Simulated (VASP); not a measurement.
# TiOs (Pm-3m) in VASP: further runs

The runs below take TiOs through single point, relaxation of cell and atoms, relaxation of the atoms, with r2SCAN.

Program: VASP 6.6.1. These are calculated values, not measurements. Logs are shortened: lines on timing, memory, paths and dates and some standing lists are left out, and cuts for length are marked.

### 1 The cell of the first run

It takes space group Pm-3m (No. 221, cubic). The conventional cell has a = 3.141 Å, b = 3.141 Å, c = 3.141 Å, α = 90.00°, β = 90.00°, γ = 90.00°. Ti (site symmetry m-3m) has 8 Os at 2.72 Å and 6 Ti at 3.14 Å within 3.6 Å. Within 3.6 Å of Os (site symmetry m-3m) lie 8 Ti at 2.72 Å and 6 Os at 3.14 Å.

### 2 Single point, r2SCAN

Contents of POSCAR:

```
TiOs
1.0
    3.1408402200      0.0000000000      0.0000000000
    0.0000000000      3.1408402200      0.0000000000
    0.0000000000      0.0000000000      3.1408402200
Ti Os
1 1
Direct
    0.5000000000      0.5000000000      0.5000000000
    0.0000000000      0.0000000000      0.0000000000
```

Contents of INCAR.step1:

```
SYSTEM = TiOs
ALGO = Normal
EDIFF = 1E-4
ENCUT = 520
GGA = PE
ISMEAR = -1
LASPH = .True.
LCHARG = .False.
LREAL = .False.
LWAVE = .True.
NBANDS = 17
NELM = 80
PREC = Accurate
SIGMA = 0.1
```

Contents of INCAR.step2:

```
SYSTEM = TiOs
ALGO = Normal
EDIFF = 1E-6
ENCUT = 520
ISIF = 2
ISMEAR = -1
ISTART = 1
LASPH = .True.
LCHARG = .True.
LELF = .True.
LMIXTAU = .True.
LREAL = .False.
LVHAR = .True.
LWAVE = .False.
METAGGA = R2SCAN
NBANDS = 17
NELM = 80
PREC = Accurate
SIGMA = 0.1
```

Contents of KPOINTS:

```
k-points
0
Gamma
  11 11 11
  0 0 0
```

Potentials or basis: VASP PAW PBE potentials, release 64 (Ti_sv, Os).

Launch:

```console
cat potpaw_PBE.64/Ti_sv/POTCAR potpaw_PBE.64/Os/POTCAR > POTCAR
cp INCAR.step1 INCAR
mpirun -np 1 vasp_std > vasp.out
cp INCAR.step2 INCAR
mpirun -np 1 vasp_std > vasp.out
```

OUTCAR:

```text
SYSTEM = TiOs
   EDIFF = 1E-6
   ENCUT = 520
   ISIF = 2
   ISMEAR = -1
   ISTART = 1
   LASPH = .True.
   LREAL = .False.
   METAGGA = R2SCAN
   NELM = 80
   PREC = Accurate

 ion  position               nearest neighbor table
   1  0.500  0.500  0.500-   2 2.72   2 2.72   2 2.72   2 2.72   2 2.72   2 2.72   2 2.72   2 2.72

   2  0.000  0.000  0.000-   1 2.72   1 2.72   1 2.72   1 2.72   1 2.72   1 2.72   1 2.72   1 2.72

  LATTYP: Found a simple cubic cell.
 ALAT       =     3.1408402200

  Lattice vectors:

 A1 = (   3.1408402200,   0.0000000000,   0.0000000000)
 A2 = (   0.0000000000,   3.1408402200,   0.0000000000)
 A3 = (   0.0000000000,   0.0000000000,   3.1408402200)

Analysis of symmetry for initial positions (statically):
=====================================================================
 Subroutine PRICEL returns:
 Original cell was already a primitive cell.

 Routine SETGRP: Setting up the symmetry group for a
 simple cubic supercell.

 Subroutine GETGRP returns: Found 48 space group operations
 (whereof 48 operations were pure point group operations)
 out of a pool of 48 trial point group operations.

The static configuration has the point symmetry O_h .

Analysis of symmetry for dynamics (positions and initial velocities):
=====================================================================
 Subroutine PRICEL returns:
 Original cell was already a primitive cell.

 Routine SETGRP: Setting up the symmetry group for a
 simple cubic supercell.

 Subroutine GETGRP returns: Found 48 space group operations
 (whereof 48 operations were pure point group operations)
 out of a pool of 48 trial point group operations.

The dynamic configuration has the point symmetry O_h .

 Subroutine INISYM returns: Found 48 space group operations
 (whereof 48 operations are pure point group operations),
 and found     1 'primitive' translations

----------------------------------------------------------------------------------------

                                     Primitive cell

  volume of cell :      30.9840

  direct lattice vectors                    reciprocal lattice vectors
     3.140840220  0.000000000  0.000000000     0.318386142  0.000000000  0.000000000
     0.000000000  3.140840220  0.000000000     0.000000000  0.318386142  0.000000000
     0.000000000  0.000000000  3.140840220     0.000000000  0.000000000  0.318386142

  length of vectors
     3.140840220  3.140840220  3.140840220     0.318386142  0.318386142  0.318386142

  position of ions in fractional coordinates (direct lattice)
     0.500000000  0.500000000  0.500000000
     0.000000000  0.000000000  0.000000000

  ion indices of the primitive-cell ions
   primitive index   ion index
                 1           1
                 2           2

----------------------------------------------------------------------------------------

 KPOINTS: k-points

Automatic generation of k-mesh.
 Grid dimensions read from file:
 generate k-points for:   11   11   11

 Generating k-lattice:

  Cartesian coordinates                     Fractional coordinates (reciprocal lattice)
     0.028944195  0.000000000  0.000000000     0.090909091  0.000000000  0.000000000
     0.000000000  0.028944195  0.000000000     0.000000000  0.090909091  0.000000000
     0.000000000  0.000000000  0.028944195     0.000000000  0.000000000  0.090909091

  Length of vectors
     0.028944195  0.028944195  0.028944195

  Shift w.r.t. Gamma in fractional coordinates (k-lattice)
     0.000000000  0.000000000  0.000000000

 Subroutine IBZKPT returns following result:
 ===========================================

 Found     56 irreducible k-points:

 Following reciprocal coordinates:
            Coordinates               Weight
  0.000000  0.000000  0.000000      1.000000
  0.090909  0.000000  0.000000      6.000000
  0.181818  0.000000  0.000000      6.000000
  0.272727  0.000000  0.000000      6.000000
  0.363636  0.000000  0.000000      6.000000
  0.454545  0.000000  0.000000      6.000000
[... 16 lines left out ...]
  0.181818  0.090909  0.090909     24.000000
  0.272727  0.090909  0.090909     24.000000
 [... further k-points ...]
   k-points           NKPTS =     56   k-points in BZ     NKDIM =     56   number of bands    NBANDS=     17
   number of dos      NEDOS =    301   number of ions     NIONS =      2
   total plane-waves  NPLWV =  13824
   dimension x,y,z NGX =    24 NGY =   24 NGZ =   24
   dimension x,y,z NGXF=    48 NGYF=   48 NGZF=   48
   ions per type =               1   1
   NGX,Y,Z   is equivalent  to a cutoff of  12.70, 12.70, 12.70 a.u.
   NGXF,Y,Z  is equivalent  to a cutoff of  25.41, 25.41, 25.41 a.u.
 SYSTEM =  TiOs
   PREC   = accura    normal or accurate (medium, high low for compatibility)
   ISTART =      1    job   : 0-new  1-cont  2-samecut
   ICHARG =      0    charge: 1-file 2-atom 10-const
   ISPIN  =      1    spin polarized calculation?
   LNONCOLLINEAR =      F non collinear calculations
   LSORBIT =      F    spin-orbit coupling
   LASPH  =      T    aspherical Exc in radial PAW
   ENCUT  =  520.0 eV  38.22 Ry    6.18 a.u.   5.84  5.84  5.84*2*pi/ulx,y,z
   NELM   =     80;   NELMIN=  2; NELMDL=  0     # of ELM steps
   EDIFF  = 0.1E-05   stopping-criterion for ELM
   LREAL  =      F    real-space projection
   EDIFFG = 0.1E-04   stopping-criterion for IOM
   NSW    =      0    number of steps for IOM
   IBRION =     -1    ionic relax: 0-MD 1-quasi-New 2-CG
   NFREE  =      0    steps in history (QN), initial steepest desc. (CG)
   ISIF   =      2    stress and relaxation
   ISYM   =      2    0-nonsym 1-usesym 2-fastsym
   POTIM  = 0.5000    time-step for ionic-motion
   TEBEG  =    0.0;   TEEND  =   0.0 temperature during run
   PSTRESS=    0.0 pullay stress
   NELECT =      20.0000    total number of electrons
   NUPDOWN=      -1.0000    fix difference up-down
   EMIN   =  10.00;   EMAX   =-10.00  energy-range for DOS
   EFERMI =   0.00;   METHOD = LEGACY
   ISMEAR =    -1;   SIGMA  =   0.10  broadening in eV -4-tet -1-fermi 0-gaus
   EFERMI_NEDOS =   21; number of points for ismear=-14 and -15
   IALGO  =     38    algorithm
   IMIX   =      4    mixing-type and parameters
     AMIX     =   0.40;   BMIX     =  1.00
     AMIX_MAG =   1.60;   BMIX_MAG =  1.00
  volume/ion in A,a.u.               =      15.49       104.55
  Fermi-wavevector in a.u.,A,eV,Ry     =   1.414835  2.673650 27.235554  2.001757
  Thomas-Fermi vector in A             =   2.536336
   LORBIT       =      0    0 simple, 1 ext, 2 COOP (PROOUT), +10 PAW based schemes
   METAGGA = R2SCAN    functional components
   LHFCALC =     F    Hartree Fock is set to
   AEXX    =    0.0000 exact exchange contribution
   IVDW    =     0    specifies the selected vdW correction
   LEPSILON=     F    determine dielectric tensor
   LRPA    =     F    only Hartree local field effects (RPA)
 non-spin polarized calculation
  energy-cutoff  :      520.00
  volume of cell :       30.98
 maximum number of plane-waves:       851
 NGX is ok and might be reduce to    24
   NGX = 11   NGY = 11   NGZ = 11

 number of electron      19.9999995 magnetization

 Free energy of the ion-electron system (eV)
  ---------------------------------------------------
  ext. energy  EPLUGINS =         0.00000000
  ---------------------------------------------------
  free energy    TOTEN  =       -67.55513398 eV

  energy without entropy =      -67.54177640  energy(sigma->0) =      -67.54845519

 E-fermi :   8.6140     XC(G=0): -13.8882

 val. band max:        8.5606015954   @ k =   0.3636   0.0000   0.0000
 cond. band min:       8.6144272424   @ k =   0.4545   0.4545   0.0909
 fundamental gap:      0.0538256470
 Fermi energy:         8.6139778729

 k-point     1 :       0.0000    0.0000    0.0000
  band No.  band energies     occupation
      1     -50.9531      2.00000
      2     -26.0462      2.00000
      3     -26.0462      2.00000
      4     -26.0462      2.00000
      5      -0.0928      2.00000
      6       3.5875      2.00000
[... 9 lines left out ...]
     16      17.4822      0.00000
     17      17.4822      0.00000

 k-point     2 :       0.0909    0.0000    0.0000
  band No.  band energies     occupation
      1     -50.9515      2.00000
      2     -26.0624      2.00000
      3     -26.0457      2.00000
      4     -26.0457      2.00000
      5       0.0837      2.00000
      6       3.6726      2.00000
[... 9 lines left out ...]
     16      16.8222      0.00000
     17      18.0466      0.00000

 k-point     3 :       0.1818    0.0000    0.0000
  band No.  band energies     occupation
      1     -50.9472      2.00000
      2     -26.1056      2.00000
      3     -26.0443      2.00000
      4     -26.0443      2.00000
      5       0.5901      2.00000
      6       3.9207      2.00000
[... 9 lines left out ...]
     16      15.3511      0.00000
     17      19.4164      0.00000

 k-point     4 :       0.2727    0.0000    0.0000
  band No.  band energies     occupation
      1     -50.9416      2.00000
      2     -26.1619      2.00000
      3     -26.0425      2.00000
      4     -26.0425      2.00000
      5       1.3508      2.00000
      6       4.3055      2.00000
[... 9 lines left out ...]
     16      13.7773      0.00000
     17      21.1658      0.00000
[... 343 lines left out ...]
      1     -50.9484      2.00000
      2     -26.0655      2.00000
      3     -26.0585      2.00000
      4     -26.0585      2.00000
      5       0.4273      2.00000
      6       3.8971      2.00000
[... 9 lines left out ...]
     16      17.7273      0.00000
     17      17.7273      0.00000

 k-point    23 :       0.1818    0.0909    0.0909
  band No.  band energies     occupation
      1     -50.9443      2.00000
      2     -26.1036      2.00000
      3     -26.0594      2.00000
      4     -26.0571      2.00000
      5       0.9140      2.00000
      6       4.1223      2.00000
[... 9 lines left out ...]
     16      16.2280      0.00000
     17      18.8547      0.00000

 k-point    24 :       0.2727    0.0909    0.0909
  band No.  band energies     occupation
      1     -50.9389      2.00000
      2     -26.1579      2.00000
      3     -26.0558      2.00000
      4     -26.0554      2.00000
      5       1.6380      2.00000
      6       4.4685      2.00000
[... 9 lines left out ...]
     16      14.5311      0.00000
     17      20.1260      0.00000

 [... further k-points ...]
[... 5 lines left out ...]
  --------------------------------------------------------------------------------------
  -------------------------------------------------------------------------------------
  Total       -2.5029923     -2.5029923     -2.5029923     -0.0000000      0.0000000      0.0000000
  in kB     -129.4292886   -129.4292886   -129.4292886     -0.0000000      0.0000000      0.0000000
  external PRESSURE =    -129.4292886 kB  Pullay stress =       0.0000000 kB

 VOLUME and BASIS-vectors are now :
 -----------------------------------------------------------------------------
  energy-cutoff  :      520.00
  volume of cell :       30.98
      direct lattice vectors                 reciprocal lattice vectors
     3.140840220  0.000000000  0.000000000     0.318386142  0.000000000  0.000000000
     0.000000000  3.140840220  0.000000000     0.000000000  0.318386142  0.000000000
     0.000000000  0.000000000  3.140840220     0.000000000  0.000000000  0.318386142

 POSITION                                       TOTAL-FORCE (eV/Angst)
 -----------------------------------------------------------------------------------
      1.57042      1.57042      1.57042         0.000000      0.000000      0.000000
      0.00000      0.00000      0.00000         0.000000      0.000000      0.000000
 -----------------------------------------------------------------------------------
    total drift:                                0.000000      0.000000     -0.000000

  FREE ENERGIE OF THE ION-ELECTRON SYSTEM (eV)
  ---------------------------------------------------
  free  energy   TOTEN  =       -67.5551339820 eV

  energy  without entropy=      -67.5417763993  energy(sigma->0) =      -67.54845519
```

It took 56 s on 1 thread of Intel Xeon Platinum 8488C (Sapphire Rapids), shared host; peak memory 0.16 GiB.

What came out:

```yaml
Free_energy: -67.5551 eV
Pressure: -12.9 GPa
Band_gap_on_the_k_mesh: zero (bands 10 and 11 overlap by 0.53 eV)
```

Levels at points of the mesh, in eV from the Fermi level:
| k point | band 8 | band 9 | band 10 | band 11 | band 12 | band 13 |
| --- | --- | --- | --- | --- | --- | --- |
| (0.00, 0.00, 0.00) | -1.37 | -1.37 | -1.37 | 1.95 | 1.95 | 3.47 |

Caveat: the cell stands under tension; the PAW data sets were made with another functional, which shifts forces and pressure a little; spin-orbit coupling is left out, which moves the levels of the heavy elements.

### 3 Relaxation of cell and atoms, r2SCAN

This run uses another cell than the first one, of 14.61 Å³/atom.

Contents of POSCAR:

```
TiOs
1.0
    3.0800000000      0.0000000000      0.0000000000
    0.0000000000      3.0800000000      0.0000000000
    0.0000000000      0.0000000000      3.0800000000
Ti Os
1 1
Direct
    0.5000000000      0.5000000000      0.5000000000
    0.0000000000      0.0000000000      0.0000000000
```

Contents of INCAR.step1:

```
PREC = Accurate ; ENCUT = 600
ISMEAR = -1 ; SIGMA = 0.1
LREAL = F ; LASPH = T
NELM = 100 ; GGA = PE
ALGO = Normal ; EDIFF = 1E-4
LWAVE = T ; LCHARG = F
```

Contents of INCAR.step2:

```
PREC = Accurate ; ENCUT = 600
EDIFF = 1E-7 ; ISMEAR = -1
SIGMA = 0.1 ; LREAL = F
LASPH = T ; NELM = 100
ALGO = Normal ; ISIF = 3
LWAVE = F ; LCHARG = F
METAGGA = R2SCAN ; LMIXTAU = T
IBRION = 2 ; NSW = 80
EDIFFG = -0.01 ; ISTART = 1
```

Contents of KPOINTS:

```
regular mesh
0
Gamma
  10 10 10
```

Potentials or basis: VASP PAW PBE potentials, release 64 (Ti_sv, Os).

Launch:

```console
cat potpaw_PBE.64/Ti_sv/POTCAR potpaw_PBE.64/Os/POTCAR > POTCAR
cp INCAR.step1 INCAR
mpirun -np 1 vasp_std > vasp.out
cp INCAR.step2 INCAR
mpirun -np 1 vasp_std > vasp.out
```

Wall time 4 min (1 thread of Intel Xeon Platinum 8488C (Sapphire Rapids), shared host); peak memory 0.18 GiB.

Results (log left out):

| Property | Result |
| --- | --- |
| Free energy | -67.6315 eV |
| Relaxed volume | 14.66 Å³/atom |
| Relaxed cell | a = 3.083 Å, b = 3.083 Å, c = 3.083 Å, α = 90.00°, β = 90.00°, γ = 90.00° |
| Space group after relaxing (to 0.1 Å) | Pm-3m (No. 221) |
| Energy gained by relaxing | 0.1 meV/atom |
| Ionic steps | 3 |
| Pressure after relaxing | 0.0 GPa |
| Band gap on the k mesh | zero (bands 10 and 11 overlap by 1.18 eV) |

The path:
| step | energy change (eV) | largest force (eV/Å) | pressure (GPa) | volume (Å³) |
| --- | --- | --- | --- | --- |
| 1 | 0.0000 | 0.0000 | 0.91 | 29.22 |
| 2 | 0.0015 | 0.0000 | -2.22 | 29.57 |
| 3 | -0.0003 | 0.0000 | 0.01 | 29.32 |

Final structure:
```
CELL_PARAMETERS angstrom
3.08345 0.00000 0.00000
0.00000 3.08345 0.00000
0.00000 0.00000 3.08345
ATOMIC_POSITIONS crystal
Ti 0.50000 0.50000 0.50000
Os 0.00000 0.00000 0.00000
```

Levels at points of the mesh, in eV from the Fermi level:
| k point | band 6 | band 7 | band 8 | band 9 | band 10 | band 11 | band 12 | band 13 | band 14 |
| --- | --- | --- | --- | --- | --- | --- | --- | --- | --- |
| (0.00, 0.00, 0.00) | -5.49 | -5.49 | -1.49 | -1.49 | -1.49 | 2.03 | 2.03 | 3.72 | 3.72 |
| (0.50, 0.00, 0.00) | -3.78 | -3.63 | -1.88 | -1.88 | -0.82 | -0.28 | 0.65 | 0.65 | 2.00 |
| (0.50, 0.50, 0.00) | -5.65 | -3.41 | -3.41 | 0.73 | 0.73 | 1.21 | 1.35 | 2.28 | 3.11 |
| (0.50, 0.50, 0.50) | -4.02 | -4.02 | -1.71 | -1.71 | -1.71 | 1.47 | 1.47 | 3.20 | 3.20 |

Caveat: the PAW data sets were made with another functional, which shifts forces and pressure a little; spin-orbit coupling is left out, which moves the levels of the heavy elements.

[end of part 1 of 3]

The gap in the log of VASP goes by the Fermi energy; the results here count the filled bands.